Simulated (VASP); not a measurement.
A run of VASP 6.6.1:

The input INCAR:

```
PREC = Accurate ; ENCUT = 520
EDIFF = 1E-7 ; ISMEAR = 0
SIGMA = 0.05 ; LREAL = False
LASPH = True ; NELM = 100
ALGO = Fast ; ISIF = 2
LWAVE = False ; LCHARG = True
GGA = PE ; LELF = True
LVHAR = True ; NBANDS = 21
```

Contents of KPOINTS:

```
Automatic mesh
0
Gamma
  6 6 6
```

File POSCAR:

```
Rb2Pd
1.0
    0.0000000000      4.1119903135      4.1119903135
    3.4951917665      0.0000000000      4.1119903135
    3.4951917665      4.1119903135      0.0000000000
Rb Pd
2 1
Direct
    0.2500000000      0.2500000000      0.2500000000
    0.7500000000      0.7500000000      0.7500000000
    0.0000000000      0.0000000000      0.0000000000
```

Potentials or basis: VASP PAW PBE potentials, release 64 (Rb_sv, Pd).

The run is started by

```sh
$ cat potpaw_PBE.64/Rb_sv/POTCAR potpaw_PBE.64/Pd/POTCAR > POTCAR
$ mpirun -np 1 vasp_std > vasp.out
```

Hardware: 1 thread of Intel(R) Xeon(R) 6975P-C (Granite Rapids), with other jobs on the host.

Problem. Estimate the wall time of this run.

Solution. It took 69 s on 1 thread of Intel(R) Xeon(R) 6975P-C (Granite Rapids) (shared host), peak memory 0.29 GiB. Counts: scf iterations 21, k points 30.
